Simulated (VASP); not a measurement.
# SrTiO3 (Pm-3m) in VASP: vibrations by perturbation theory with PBE

Aim: the vibrations by perturbation theory of SrTiO3 with PBE.

All numbers are computed with VASP 6.6.1; they aren't measurements. Logs are shortened: lines on timing, memory, paths and dates and some standing lists are left out, and cuts for length are marked.

## Step 1: The cell of the first run

It takes space group Pm-3m (No. 221, cubic). Conventional cell: a = 3.936 Å, b = 3.936 Å, c = 3.936 Å, α = 90.00°, β = 90.00°, γ = 90.00°. Sr (site symmetry m-3m) has 12 O at 2.78 Å and 8 Ti at 3.41 Å within 3.7 Å. Ti (site symmetry m-3m) has 6 O at 1.97 Å within 2.6 Å. O (site symmetry 4/mmm) has 2 Ti at 1.97 Å within 2.6 Å.

## Step 2: Vibrations by perturbation theory, PBE

INCAR

```
ALGO     = Normal         # electronic algorithm
EDIFF    = 1E-8           # SCF threshold, eV
ENCUT    = 520            # plane-wave cutoff, eV
GGA      = PE             # functional
IBRION   = 8              # ionic algorithm
ISIF     = 2              # what is computed and relaxed
ISMEAR   = 0              # smearing method
LASPH    = True           # aspherical terms in the spheres
LCHARG   = True           # write CHGCAR
LEPSILON = True           # dielectric tensor by DFPT
LREAL    = False          # projectors in reciprocal space
LWAVE    = False          # write WAVECAR
NBANDS   = 28             # bands
NELM     = 100            # most SCF steps
NSW      = 1              # ionic steps
PREC     = Accurate       # precision mode
SIGMA    = 0.01           # smearing width, eV
```

KPOINTS

```
k-points
0
Gamma
  6 6 6
```

POSCAR

```
SrTiO3
1.0
    3.9364184590      0.0000000000      0.0000000000
    0.0000000000      3.9364184590      0.0000000000
    0.0000000000      0.0000000000      3.9364184590
Sr Ti O
1 1 3
Direct
    0.5000000000      0.5000000000      0.5000000000
    0.0000000000      0.0000000000      0.0000000000
    0.5000000000      0.0000000000      0.0000000000
    0.0000000000      0.5000000000      0.0000000000
    0.0000000000      0.0000000000      0.5000000000
```

Potentials or basis: VASP PAW PBE potentials, release 64 (Sr_sv, Ti_sv, O).

Command:

```console
> cat potpaw_PBE.64/Sr_sv/POTCAR potpaw_PBE.64/Ti_sv/POTCAR potpaw_PBE.64/O/POTCAR > POTCAR
> mpirun -np 1 vasp_std > vasp.out
```

OUTCAR:

```text
EDIFF = 1E-8
   ENCUT = 520
   GGA = PE
   IBRION = 8
   ISIF = 2
   ISMEAR = 0
   LASPH = True
   LEPSILON = True
   LREAL = False
   NELM = 100
   NSW = 1
   PREC = Accurate

 ion  position               nearest neighbor table
   1  0.500  0.500  0.500-   3 2.78   4 2.78   5 2.78   3 2.78   4 2.78   3 2.78   5 2.78   3 2.78
                             4 2.78   5 2.78   4 2.78   5 2.78   2 3.41   2 3.41   2 3.41   2 3.41
   2  0.000  0.000  0.000-   3 1.97   4 1.97   5 1.97   5 1.97   4 1.97   3 1.97   1 3.41   1 3.41
                             1 3.41   1 3.41   1 3.41   1 3.41   1 3.41   1 3.41
   3  0.500  0.000  0.000-   2 1.97   2 1.97   1 2.78   1 2.78   1 2.78   1 2.78
   4  0.000  0.500  0.000-   2 1.97   2 1.97   1 2.78   1 2.78   1 2.78   1 2.78
   5  0.000  0.000  0.500-   2 1.97   2 1.97   1 2.78   1 2.78   1 2.78   1 2.78

  LATTYP: Found a simple cubic cell.
 ALAT       =     3.9364184590

  Lattice vectors:

 A1 = (   3.9364184590,   0.0000000000,   0.0000000000)
 A2 = (   0.0000000000,   3.9364184590,   0.0000000000)
 A3 = (   0.0000000000,   0.0000000000,   3.9364184590)

Analysis of symmetry for initial positions (statically):
=====================================================================
 Subroutine PRICEL returns:
 Original cell was already a primitive cell.

 Routine SETGRP: Setting up the symmetry group for a
 simple cubic supercell.

 Subroutine GETGRP returns: Found 48 space group operations
 (whereof 48 operations were pure point group operations)
 out of a pool of 48 trial point group operations.

The static configuration has the point symmetry O_h .

Analysis of symmetry for dynamics (positions and initial velocities):
=====================================================================
 Subroutine PRICEL returns:
 Original cell was already a primitive cell.

 Routine SETGRP: Setting up the symmetry group for a
 simple cubic supercell.

 Subroutine GETGRP returns: Found 48 space group operations
 (whereof 48 operations were pure point group operations)
 out of a pool of 48 trial point group operations.

The dynamic configuration has the point symmetry O_h .

 Subroutine INISYM returns: Found 48 space group operations
 (whereof 48 operations are pure point group operations),
 and found     1 'primitive' translations

----------------------------------------------------------------------------------------

                                     Primitive cell

  volume of cell :      60.9963

  direct lattice vectors                    reciprocal lattice vectors
     3.936418459  0.000000000  0.000000000     0.254038032  0.000000000  0.000000000
     0.000000000  3.936418459  0.000000000     0.000000000  0.254038032  0.000000000
     0.000000000  0.000000000  3.936418459     0.000000000  0.000000000  0.254038032

  length of vectors
     3.936418459  3.936418459  3.936418459     0.254038032  0.254038032  0.254038032

  position of ions in fractional coordinates (direct lattice)
     0.500000000  0.500000000  0.500000000
     0.000000000  0.000000000  0.000000000
     0.500000000  0.000000000  0.000000000
     0.000000000  0.500000000  0.000000000
     0.000000000  0.000000000  0.500000000

  ion indices of the primitive-cell ions
   primitive index   ion index
                 1           1
                 2           2
                 3           3
                 4           4
                 5           5

----------------------------------------------------------------------------------------

 KPOINTS: k-points

Automatic generation of k-mesh.
 Grid dimensions read from file:
 generate k-points for:    6    6    6

[... 797 lines left out ...]
[... ionic steps 4 to 9 ...]

--------------------------------------- Ionic step       10  -------------------------------------------

------------------------ aborting loop because EDIFF is reached ----------------------------------------

--------------------------------------- Ionic step       11  -------------------------------------------

 Free energy of the ion-electron system (eV)
  ---------------------------------------------------
  ---------------------------------------------------
  free energy    TOTEN  =        -0.37034158 eV

  energy without entropy =       -0.37034158

------------------------ aborting loop because EDIFF is reached ----------------------------------------

 INTERNAL STRAIN TENSOR  FOR ION    3  DIRECTION 2   (eV/Angst):
 -----------------------------------------------------------------------------
    -0.06144  0.00000  0.00000
     0.00000  0.05409  0.00000
     0.00000  0.00000 -0.00039

 MACROSCOPIC STATIC DIELECTRIC TENSOR (including local field effects in DFT)
 ------------------------------------------------------
           6.390072     0.000000    -0.000000
          -0.000000     6.390072    -0.000000
           0.000000    -0.000000     6.390072
 ------------------------------------------------------

 PIEZOELECTRIC TENSOR (including local field effects)  for field in x, y, z        (e  Angst)
          XX          YY          ZZ          XY          YZ          ZX
  --------------------------------------------------------------------------------
  x     0.00000     0.00000     0.00000     0.00000     0.00000     0.00000
  y     0.00000     0.00000     0.00000     0.00000     0.00000     0.00000
  z     0.00000     0.00000     0.00000     0.00000     0.00000     0.00000

 PIEZOELECTRIC TENSOR (including local field effects)  for field in x, y, z        (C/m^2)
          XX          YY          ZZ          XY          YZ          ZX
  --------------------------------------------------------------------------------
  x     0.00000     0.00000     0.00000     0.00000     0.00000     0.00000
  y     0.00000     0.00000     0.00000     0.00000     0.00000     0.00000
  z     0.00000     0.00000     0.00000     0.00000     0.00000     0.00000

 BORN EFFECTIVE CHARGES (including local field effects) (in |e|, cummulative output)
 ---------------------------------------------------------------------------------
 ion    1
    1     2.55055     0.00000     0.00000
    2     0.00000     2.55055    -0.00000
    3    -0.00000    -0.00000     2.55055
 ion    2
    1     7.42184    -0.00000    -0.00000
    2     0.00000     7.42184     0.00000
    3     0.00000    -0.00000     7.42184
 ion    3
    1    -5.90749    -0.00000     0.00000
    2     0.00000    -2.03245     0.00000
    3     0.00000     0.00000    -2.03245
 ion    4
    1    -2.03245    -0.00000     0.00000
    2    -0.00000    -5.90749     0.00000
    3     0.00000    -0.00000    -2.03245
 ion    5
    1    -2.03245     0.00000     0.00000
    2     0.00000    -2.03245     0.00000
    3     0.00000    -0.00000    -5.90749

 INTERNAL STRAIN TENSOR FOR ION    5 for displacements in x,y,z  (eV/Angst):
          X           Y           Z          XY          YZ          ZX
  --------------------------------------------------------------------------------
  x     0.00000     0.00000     0.00000     0.00000     0.00000     0.00000
  y     0.00000     0.00000     0.00000     0.00000     0.00000     0.00000
  z     0.00000     0.00000     0.00000     0.00000     0.00000     0.00000

 SECOND DERIVATIVES (NOT SYMMETRIZED)
 ------------------------------------
               1X          1Y          1Z          2X          2Y          2Z          3X          3Y          3Z          4X          4Y          4Z          5X          5Y          5Z
  1X    -3.379332    0.000000    0.000000    2.851381    0.000000    0.000000    1.125046    0.000000    0.000000   -0.298548   -0.000000    0.000000   -0.298548    0.000000   -0.000000
  1Y     0.000000   -3.379332    0.000000    0.000000    2.851381    0.000000   -0.000000   -0.298548    0.000000    0.000000    1.125046    0.000000    0.000000   -0.298548   -0.000000
  1Z    -0.000000    0.000000   -3.379332    0.000000    0.000000    2.851381    0.000000    0.000000   -0.298548    0.000000   -0.000000   -0.298548    0.000000    0.000000    1.125046
  2X     2.836215    0.000000   -0.000000   -0.757453   -0.000000    0.000000   -1.951461    0.000000    0.000000   -0.063651   -0.000000   -0.000000   -0.063651   -0.000000   -0.000000
  2Y     0.000000    2.836215   -0.000000   -0.000000   -0.757453    0.000000   -0.000000   -0.063651    0.000000    0.000000   -1.951461   -0.000000   -0.000000   -0.063651    0.000000
  2Z    -0.000000   -0.000000    2.836215    0.000000    0.000000   -0.757453    0.000000   -0.000000   -0.063651    0.000000    0.000000   -0.063651   -0.000000   -0.000000   -1.951461
  3X     1.126511    0.000000    0.000000   -1.930341   -0.000000   -0.000000   -9.897170   -0.000000    0.000000    5.350500    0.000000    0.000000    5.350500   -0.000000   -0.000000
  3Y     0.000000   -0.293346    0.000000    0.000000   -0.082506    0.000000    0.000000   -4.074887    0.000000    0.000000    5.351381    0.000000    0.000000   -0.900642    0.000000
  3Z     0.000000    0.000000   -0.293346    0.000000    0.000000   -0.082506    0.000000    0.000000   -4.074887    0.000000    0.000000   -0.900642    0.000000    0.000000    5.351381
  4X    -0.293346    0.000000    0.000000   -0.082506    0.000000    0.000000    5.351381    0.000000    0.000000   -4.074887    0.000000    0.000000   -0.900642    0.000000    0.000000
  4Y     0.000000    1.126511    0.000000   -0.000000   -1.930341    0.000000    0.000000    5.350500   -0.000000   -0.000000   -9.897170    0.000000   -0.000000    5.350500   -0.000000
  4Z     0.000000    0.000000   -0.293346    0.000000    0.000000   -0.082506    0.000000    0.000000   -0.900642    0.000000    0.000000   -4.074887    0.000000    0.000000    5.351381
  5X    -0.293346    0.000000    0.000000   -0.082506    0.000000    0.000000    5.351381    0.000000    0.000000   -0.900642    0.000000    0.000000   -4.074887    0.000000    0.000000
  5Y     0.000000   -0.293346    0.000000    0.000000   -0.082506    0.000000    0.000000   -0.900642    0.000000    0.000000    5.351381    0.000000    0.000000   -4.074887    0.000000
  5Z     0.000000   -0.000000    1.126511   -0.000000   -0.000000   -1.930341    0.000000   -0.000000    5.350500   -0.000000    0.000000    5.350500   -0.000000   -0.000000   -9.897170

 Eigenvectors and eigenvalues of the dynamical matrix
 ----------------------------------------------------

   1 f  =   15.368859 THz    96.565388 2PiTHz  512.649951 cm-1    63.560465 meV
             X         Y         Z           dx          dy          dz
      1.968209  1.968209  1.968209     0.001984    0.035983    0.000000
      0.000000  0.000000  0.000000    -0.003250   -0.058948    0.000000
      1.968209  0.000000  0.000000    -0.044531    0.412261   -0.000000
      0.000000  1.968209  0.000000     0.022731   -0.807639   -0.000000
      0.000000  0.000000  1.968209     0.022731    0.412261   -0.000000
[... 105 lines left out ...]
  15 f/i=    3.896702 THz    24.483700 2PiTHz  129.979984 cm-1    16.115457 meV
             X         Y         Z           dx          dy          dz
      1.968209  1.968209  1.968209     0.005496   -0.004741    0.171945
      0.000000  0.000000  0.000000     0.018207   -0.015706    0.569654
      1.968209  0.000000  0.000000    -0.015718    0.012365   -0.448496
      0.000000  1.968209  0.000000    -0.014335    0.013559   -0.448496
      0.000000  0.000000  1.968209    -0.014335    0.012365   -0.491787

--------------------------------------------------------------------------------------------------------

 MACROSCOPIC STATIC DIELECTRIC TENSOR IONIC CONTRIBUTION
 ------------------------------------------------------
           2.357126    -0.000000    -0.000000
          -0.000000     2.357126     0.000000
          -0.000000     0.000000     2.357126
 ------------------------------------------------------

 ELASTIC MODULI CONTR FROM IONIC RELAXATION (kBar)
 Direction    XX          YY          ZZ          XY          YZ          ZX
 --------------------------------------------------------------------------------
 XX           0.0000      0.0000      0.0000      0.0000      0.0000      0.0000
 YY           0.0000      0.0000      0.0000      0.0000      0.0000      0.0000
 ZZ           0.0000      0.0000      0.0000      0.0000      0.0000      0.0000
 XY           0.0000      0.0000      0.0000      0.0000      0.0000      0.0000
 YZ           0.0000      0.0000      0.0000      0.0000      0.0000      0.0000
 ZX           0.0000      0.0000      0.0000      0.0000      0.0000      0.0000
 --------------------------------------------------------------------------------

 PIEZOELECTRIC TENSOR IONIC CONTR  for field in x, y, z        (C/m^2)
          XX          YY          ZZ          XY          YZ          ZX
  --------------------------------------------------------------------------------
  x     0.00000     0.00000     0.00000     0.00000     0.00000     0.00000
  y     0.00000     0.00000     0.00000     0.00000     0.00000     0.00000
  z     0.00000     0.00000     0.00000     0.00000     0.00000     0.00000
```

It took 16 min on 1 thread of AMD EPYC 9R45 (Zen 5), shared host; peak memory 0.43 GiB.

What came out:

- Electronic dielectric tensor (diagonal): 6.39
- Born charges (mean of the diagonal): Sr +2.55; Ti +7.42; O -3.32 e
- Highest phonon frequency at Γ, LO-TO splitting left out: 513 cm⁻¹
- Most unstable mode: 130i cm⁻¹

Phonon frequencies in cm⁻¹ (negative: imaginary):
```
              q point                                               frequencies
(0.000, 0.000, 0.000)  -130 -130 -130 0 0 0 147 147 147 232 232 232 513 513 513
```

Electronic dielectric tensor:
```
6.39 0.00 0.00
0.00 6.39 0.00
0.00 0.00 6.39
```

Born effective charge tensors (e):
atom 1, Sr
```
2.55 0.00 0.00
0.00 2.55 0.00
0.00 0.00 2.55
```
atom 2, Ti
```
7.42 0.00 0.00
0.00 7.42 0.00
0.00 0.00 7.42
```
atom 3, O
```
-5.91  0.00  0.00
 0.00 -2.03  0.00
 0.00  0.00 -2.03
```
atom 4, O
```
-2.03  0.00  0.00
 0.00 -5.91  0.00
 0.00  0.00 -2.03
```
atom 5, O
```
-2.03  0.00  0.00
 0.00 -2.03  0.00
 0.00  0.00 -5.91
```

Caveat: some modes are imaginary.
